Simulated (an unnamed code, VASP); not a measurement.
**Cross-check of CsLiMoO4 between VASP and the unnamed code**

Wanted: the spread between two codes on one cell, functional and k mesh. The cell is taken from a series of runs on this material, whose earlier steps may have relaxed, scaled, displaced or heated it; both programs get it as it stands.

Method: plane waves, with VASP 6.6.1 beside it; PBEsol, in the unnamed code.

## 1. Set-up

It takes space group F-43m (No. 216, cubic). The conventional cell has a = 8.405 Å, b = 8.405 Å, c = 8.405 Å, α = 90.00°, β = 90.00°, γ = 90.00°. Cs has 12 O at 3.49 Å nearest. Li has 4 O at 1.88 Å nearest. Nearest to Mo lie 4 O at 1.76 Å. Nearest to O lie 1 Mo at 1.76 Å and 1 Li at 1.88 Å and 3 Cs at 3.49 Å. Farther neighbours and most contacts between anions are not listed.

## 2. The unnamed code: zone-centre phonons, PBEsol

The unnamed code runs on its PAW soft_1 files.

Second derivatives magnify differences that forces hide, and they need a tight electronic threshold.

Input file input.yaml:

```yaml
crystal:
  lattice:
    - [0.0, 4.2023535921, 4.2023535921]
    - [4.2023535921, 0.0, 4.2023535921]
    - [4.2023535921, 4.2023535921, 0.0]
  atoms:
    - { symbol: Cs, position: [0.75, 0.75, 0.75] }
    - { symbol: Li, position: [0.5, 0.5, 0.5] }
    - { symbol: Mo, position: [0.25, 0.25, 0.25] }
    - { symbol: O, position: [0.8864429071, 0.3711856976, 0.3711856976] }
    - { symbol: O, position: [0.3711856976, 0.3711856976, 0.8864429071] }
    - { symbol: O, position: [0.3711856976, 0.8864429071, 0.3711856976] }
    - { symbol: O, position: [0.3711856976, 0.3711856976, 0.3711856976] }
kpoints:
  mp_grid: { grid: [4, 4, 4] }
hamiltonian:
  xc: pbesol
  pseudopotentials: { kind: paw, paw: { folder: soft_1 }, xc_functional: pbe }
scf:
  occupations: { method: fixed }
output:
  eigenvalues: true
phonons:
  method: fd
  supercell: [1, 1, 1]
  amplitude: 0.01
```

Launch:

```sh
$ dft run input.yaml --threads 4 --pin off --max-ram 8192MiB --backend cpu --events-out ev --progress --plain --runs-dir out
```

Numbers of over 12 decimals in the logs are rounded to 6 here.

Output:

```text
Engine: dft, x86_64-unknown-linux-gnu
Pseudopotentials: kind: paw
Pseudopotential: Cs, paw, valence charge 9, recommended cutoff 420 eV (normal), soft_1/Cs.paw
Pseudopotential: Li, paw, valence charge 3, recommended cutoff 420 eV (normal), soft_1/Li.paw
Pseudopotential: Mo, paw, valence charge 14, recommended cutoff 420 eV (normal), soft_1/Mo.paw
Pseudopotential: O, paw, valence charge 6, recommended cutoff 420 eV (normal), soft_1/O.paw
Functional definition: PBEsol
  exchange = pbesol_x
  correlation = pbesol_c
Crystal: 7 atoms, lattice volume = 148.425 Å³
Basis set: ecut = 420 eV, 2891 PW (Γ), exchange–correlation on 80×80×80 points (8 copies of the dense FFT grid, shifted against one another)
Bands: 32, of which v1, the nominal top of the filled ones, is band 25 counted from 1 (24 counted from 0)
Symmetry: 24 space group operations
k-points: 8 of 64 (time reversal used)
Non-local potential: Cs, projectors of the file, l = 0: 3, l = 1: 2, l = 2: 2, l = 3: 2
Non-local potential: Li, projectors of the file, l = 0: 3, l = 1: 2, l = 2: 1
Non-local potential: Mo, projectors of the file, l = 0: 3, l = 1: 2, l = 2: 2, l = 3: 1
Non-local potential: O, projectors of the file, l = 0: 2, l = 1: 2, l = 2: 1
PAW form: soft (Blöchl's): semilocal exchange-correlation on the pseudo side does not see the compensation charge
PAW frozen core: Cs, regenerated for the run's functional, and the local potential with it (the file was generated under x = pbe(κ = 0.804, μ = 0.219515), c = pbe(β = 0.066725))
PAW frozen core: Mo, regenerated for the run's functional, and the local potential with it (the file was generated under x = pbe(κ = 0.804, μ = 0.219515), c = pbe(β = 0.066725))
PAW frozen core: O, regenerated for the run's functional, and the local potential with it (the file was generated under x = pbe(κ = 0.804, μ = 0.219515), c = pbe(β = 0.066725))
PAW one-centre angular grid: Cs, 194 points (default); XC on 64 Gauss nodes
PAW one-centre angular grid: Li, 110 points (default); XC on 64 Gauss nodes
PAW one-centre angular grid: Mo, 590 points (default); XC on 64 Gauss nodes
PAW one-centre angular grid: O, 110 points (default); XC on 64 Gauss nodes
Initial density: superposition of atomic densities (chi_scale 0.1, normalization cell, long waves kept (reshape's long-wave potential 0.00 eV rms))
Initial wavefunctions: pseudopotential atomic-orbital guess
Functional: x = pbesol(κ = 0.804, μ = 0.123457), c = pbesol(β = 0.046)
SCF iter   1: F=—  HF=-12938.138084 eV  |F-HF|=—  |Δ(HF+E_count)|=         —  Δρ=7.37e-2  dr2=1.48e1  ethr=3.10e-3  ⟨swp⟩=4.4  Hψ=933  notcnv=0  defer=33
preconditioner: auto → Resta (q_TF=auto, 2.276 Å⁻¹)  ε∞=3.3  [insulator: Δε(μ)=4.623 eV  Ē_g=12.385 eV  n_scr=26 (ndim 8)  ℏωp=18.8 eV  f_vac=0.105  ε∞_Penn≈3.3]
SCF iter   2: F=—  HF=-12935.683388 eV  |F-HF|=—  |Δ(HF+E_count)|=    2.45e0  Δρ=5.54e-2  dr2=3.84e0  ethr=3.10e-3  ⟨swp⟩=3.0  Hψ=589  notcnv=0  defer=38
SCF iter   3: F=—  HF=-12935.040486 eV  |F-HF|=—  |Δ(HF+E_count)|=   6.43e-1  Δρ=1.81e-2  dr2=7.45e-1  ethr=3.10e-3  ⟨swp⟩=2.1  Hψ=490  notcnv=0  defer=13
SCF iter   4: F=—  HF=-12934.890211 eV  |F-HF|=—  |Δ(HF+E_count)|=   1.50e-1  Δρ=5.72e-3  dr2=7.58e-2  ethr=1.49e-3  ⟨swp⟩=2.0  Hψ=385  notcnv=0  defer=39
SCF iter   5: F=—  HF=-12934.894816 eV  |F-HF|=—  |Δ(HF+E_count)|=   4.61e-3  Δρ=1.83e-3  dr2=1.23e-2  ethr=1.52e-4  ⟨swp⟩=2.5  Hψ=477  notcnv=0  defer=39
SCF iter   6: F=—  HF=-12934.902404 eV  |F-HF|=—  |Δ(HF+E_count)|=   7.59e-3  Δρ=6.80e-4  dr2=1.36e-3  ethr=2.46e-5  ⟨swp⟩=2.0  Hψ=385  notcnv=0  defer=40
SCF iter   7: F=—  HF=-12934.903760 eV  |F-HF|=—  |Δ(HF+E_count)|=   1.36e-3  Δρ=1.29e-4  dr2=5.44e-5  ethr=2.72e-6  ⟨swp⟩=2.0  Hψ=374  notcnv=0  defer=40
SCF iter   8: F=—  HF=-12934.904032 eV  |F-HF|=—  |Δ(HF+E_count)|=   2.72e-4  Δρ=3.23e-5  dr2=2.51e-6  ethr=1.09e-7  ⟨swp⟩=2.0  Hψ=358  notcnv=0  defer=40
SCF iter   9: F=—  HF=-12934.904040 eV  |F-HF|=—  |Δ(HF+E_count)|=   8.09e-6  Δρ=5.92e-6  dr2=5.75e-8  ethr=5.03e-9  ⟨swp⟩=2.1  Hψ=398  notcnv=0  defer=25
SCF iter  10: F=—  HF=-12934.904041 eV  |F-HF|=—  |Δ(HF+E_count)|=   2.92e-7  Δρ=1.09e-6  dr2=1.81e-9  ethr=1.15e-10  ⟨swp⟩=2.0  Hψ=396  notcnv=0  defer=25
[...]
SCF 1 converged in 11 iterations: F = -12934.904041 eV  dr2 = 1.34e-10
  greatest PAW one-centre occupation: 1.000 electrons in one spin orbital (limit 2), on the Li atom at site 1 (counted from 0), in its partial waves of l = 0
Symmetry: 4 space group operations
k-points: 18 of 64 (time reversal used)
Initial density: handed on by an earlier stage of this run
Initial wavefunctions: those handed on with the density
[...]
SCF 3 converged in 8 iterations: F = -12934.903770 eV  dr2 = 5.77e-11
[...]
preconditioner: auto → Resta (q_TF=auto, 2.276 Å⁻¹)  ε∞=3.5  [insulator: Δε(μ)=4.461 eV  Ē_g=12.119 eV  n_scr=26 (ndim 8)  ℏωp=19.3 eV  f_vac=0.200  ε∞_Penn≈3.5]
[...]
SCF 4 converged in 9 iterations: F = -12934.904022 eV  dr2 = 8.88e-11
Symmetry: 2 space group operations
k-points: 24 of 64 (time reversal used)
[...]
preconditioner: auto → Resta (q_TF=auto, 2.276 Å⁻¹)  ε∞=3.5  [insulator: Δε(μ)=4.444 eV  Ē_g=12.106 eV  n_scr=26 (ndim 8)  ℏωp=19.3 eV  f_vac=0.199  ε∞_Penn≈3.5]
[...]
SCF iter   8: F=—  HF=-12934.903284 eV  |F-HF|=—  |Δ(HF+E_count)|=   7.63e-9  Δρ=4.66e-7  dr2=4.72e-10  ethr=1.48e-11  ⟨swp⟩=2.0  Hψ=1069  notcnv=0  defer=24
SCF iter   9: F=-12934.903284 eV  HF=-12934.903284 eV  |F-HF|=1.64e-11  |Δ(HF+E_count)|=   1.10e-9  Δρ=1.88e-7  dr2=5.88e-11  ethr=1.00e-12  ⟨swp⟩=4.3  Hψ=2529  notcnv=0
SCF 5 converged in 9 iterations: F = -12934.903284 eV  dr2 = 5.88e-11
iter 1 solved again at ethr=4.29e-10 eV; its pass at ethr=3.10e-3 eV (dr2=2.15e-7 eV) is discarded
SCF iter   1: F=—  HF=-12934.903272 eV  |F-HF|=—  |Δ(HF+E_count)|=         —  Δρ=2.01e-5  dr2=1.26e-7  ethr=4.29e-10  ⟨swp⟩=3.0  Hψ=3289  notcnv=0  defer=24
preconditioner: auto → Resta (q_TF=auto, 2.276 Å⁻¹)  ε∞=3.5  [insulator: Δε(μ)=4.467 eV  Ē_g=12.131 eV  n_scr=26 (ndim 8)  ℏωp=19.3 eV  f_vac=0.200  ε∞_Penn≈3.5]
SCF iter   2: F=—  HF=-12934.903278 eV  |F-HF|=—  |Δ(HF+E_count)|=   6.04e-6  Δρ=1.03e-5  dr2=3.64e-8  ethr=2.52e-10  ⟨swp⟩=2.0  Hψ=1313  notcnv=0  defer=24
SCF iter   3: F=—  HF=-12934.903278 eV  |F-HF|=—  |Δ(HF+E_count)|=   9.16e-9  Δρ=4.95e-6  dr2=1.46e-8  ethr=7.29e-11  ⟨swp⟩=2.0  Hψ=1180  notcnv=0  defer=24
SCF iter   4: F=—  HF=-12934.903278 eV  |F-HF|=—  |Δ(HF+E_count)|=   1.63e-9  Δρ=6.32e-7  dr2=5.48e-10  ethr=2.92e-11  ⟨swp⟩=2.0  Hψ=1024  notcnv=0  defer=24
SCF iter   5: F=—  HF=-12934.903278 eV  |F-HF|=—  |Δ(HF+E_count)|=  8.91e-11  Δρ=2.87e-7  dr2=1.40e-10  ethr=1.00e-12  ⟨swp⟩=4.0  Hψ=2510  notcnv=0
SCF iter   6: F=—  HF=-12934.903278 eV  |F-HF|=—  |Δ(HF+E_count)|=  5.28e-11  Δρ=2.81e-7  dr2=1.12e-10  ethr=1.00e-12  ⟨swp⟩=4.0  Hψ=2423  notcnv=0
SCF iter   7: F=-12934.903278 eV  HF=-12934.903278 eV  |F-HF|=0.00e0  |Δ(HF+E_count)|=  1.27e-11  Δρ=7.47e-8  dr2=5.78e-12  ethr=1.00e-12  ⟨swp⟩=4.0  Hψ=2301  notcnv=0
SCF 6 converged in 7 iterations: F = -12934.903278 eV  dr2 = 5.78e-12
SCF converged after 11 iterations
Free energy (F): -12934.904041 eV
Harris-Foulkes:  -12934.904041 eV  (|F-HF|=2.22e-10)
Internal energy: -12934.904041 eV  (E = F + TS)
E sigma→0 (E₀):  -12934.904041 eV
Fermi energy:    1.946154 eV
--- Per-component energies (eV) ---
  E_band       = -551.947398
  E_kinetic    = 1252.397342
  E_local      = -4800.623142  (includes V_loc(G=0)·N_el)
  E_nonlocal   = 362.118513
  E_hartree    = 1859.299508
  E_xc         = -643.166021
  E_vxc        = -728.295656  (∫ρ·V_xc dr)
  E_paw        = -8779.721501  (= ΣΔE_a)
  E_vpaw       = -356.147262  (= ΣTr[D̂ρ^β])
  E_aug_tail   = 0.003299  (compensation charges beyond the density's cutoff)
  E_ewald      = -2185.706654
  E_core_change = 0.494616  (= ΣΔE_core)
  E_smearing   = -0.000000  (= −TS)
  E_closure    = -0.000000  (closes the sum)
  Σ components = -12934.904041   (vs F -12934.904041, Δ=0.00e0)
--- Forces (eV/Å), atoms counted from 1 ---
  atom   1  Cs    -0.00000000     0.00000000     0.00000000
  atom   2  Li     0.00000000    -0.00000000     0.00000000
  atom   3  Mo     0.00000000    -0.00000000     0.00000000
  atom   4  O      0.00005805    -0.00005805    -0.00005805
  atom   5  O     -0.00005805    -0.00005805     0.00005805
  atom   6  O     -0.00005805     0.00005805    -0.00005805
  atom   7  O      0.00005805     0.00005805     0.00005805
  max |Σ_I F_I| component: 2.05e-16 eV/Å
--- Band table (eV; the first three rows and the last of 8) ---
  k-point 0: bands = [... 21 lower, 0.6887, 1.9413, 1.9413, 1.9413, 6.5896, 6.5896, 6.6319, 8.7350, ... 3 higher]
  k-point 1: bands = [... 21 lower, 0.8939, 1.7624, 1.7624, 1.9437, 6.6738, 6.6738, 7.2809, 8.3476, ... 3 higher]
  k-point 2: bands = [... 21 lower, 1.1176, 1.4729, 1.4729, 1.9462, 6.7663, 6.7663, 7.8351, 8.5466, ... 3 higher]
  k-point 7: bands = [... 21 lower, 1.3655, 1.5694, 1.6311, 1.6470, 6.5426, 6.9211, 7.9118, 8.4492, ... 3 higher]
--- Phonons: 5 displaced members + reference (amplitude 0.01 Å, Σ member SCF iterations 42) ---
  symmetry images taken by strict's conditions (phonons.symmetry_images: auto; settled by no image being taken that strict refuses)
  ASR residual: 6.766e-4 → 0.000e0 eV/Å²; symmetrization residual: 2.576e-4 eV/Å²
  largest component of a force at the reference: 5.8e-5 eV/Å
  ASR residual per site (eV/Å²): 1.92e-4 3.11e-5 6.77e-4 2.78e-4 2.78e-4 2.78e-4 2.78e-4
  Γ frequencies (cm⁻¹): -79.67 -79.67 -79.67 0.00 0.00 0.00 33.92 33.92 33.92 295.21 295.21 323.70 323.70 323.70 469.84 469.84 469.84 860.18 860.18 860.18 946.94
  density of states and harmonic sums: on the 13×13×13 q-mesh, interpolated from the force constants of a 1×1×1 supercell (no non-analytic term)
  largest difference from the sums on the solved wave vectors: F 6.26e-1 eV, S 8.85e-4 and C_V 2.58e-4 eV/K
  zero-point energy: 0.421251 eV/cell   skipped modes (ω ≤ 0): 255, of them read as no rigid motion or as one in doubt: 252 (3.000e0 modes/cell left out, lowest -83.27 cm⁻¹)   left out of the sums: 1.43e-1 of the cell's modes: C_V's classical limit lies that fraction below 3 k_B per atom; for a crystal, a wire or a layer, F and S can be off by more, and a phonons.interpolated_qmesh denser along its periods is the remedy for the sampling
```

Wall time 32 s (4 threads of Intel Xeon at 2.50GHz (Skylake/Cascade Lake), shared host); peak memory 0.52 GiB.

In the SCF lines HF is the Harris–Foulkes energy and dr2 the Hartree energy of the density residual, in eV; the loop may stop once dr2 is under the threshold and the program's other checks hold. Hψ counts applications of the Hamiltonian.

[end of part 1 of 3]

[Lines on the potential files, build, host, timing and source positions are cut from VASP's logs without a mark.]

[Logs are printed without paths, hosts, clocks, repeated set-up lines and the standing remarks that a program may print on its own settings, such as how far it seeks lower states.]

[Hosts, paths, dates, database ids (printed as entryN), source tags and the programs' standing remarks are cut or masked in the printed files.]

[VASP runs that did not converge can be left out without a line of their own.]
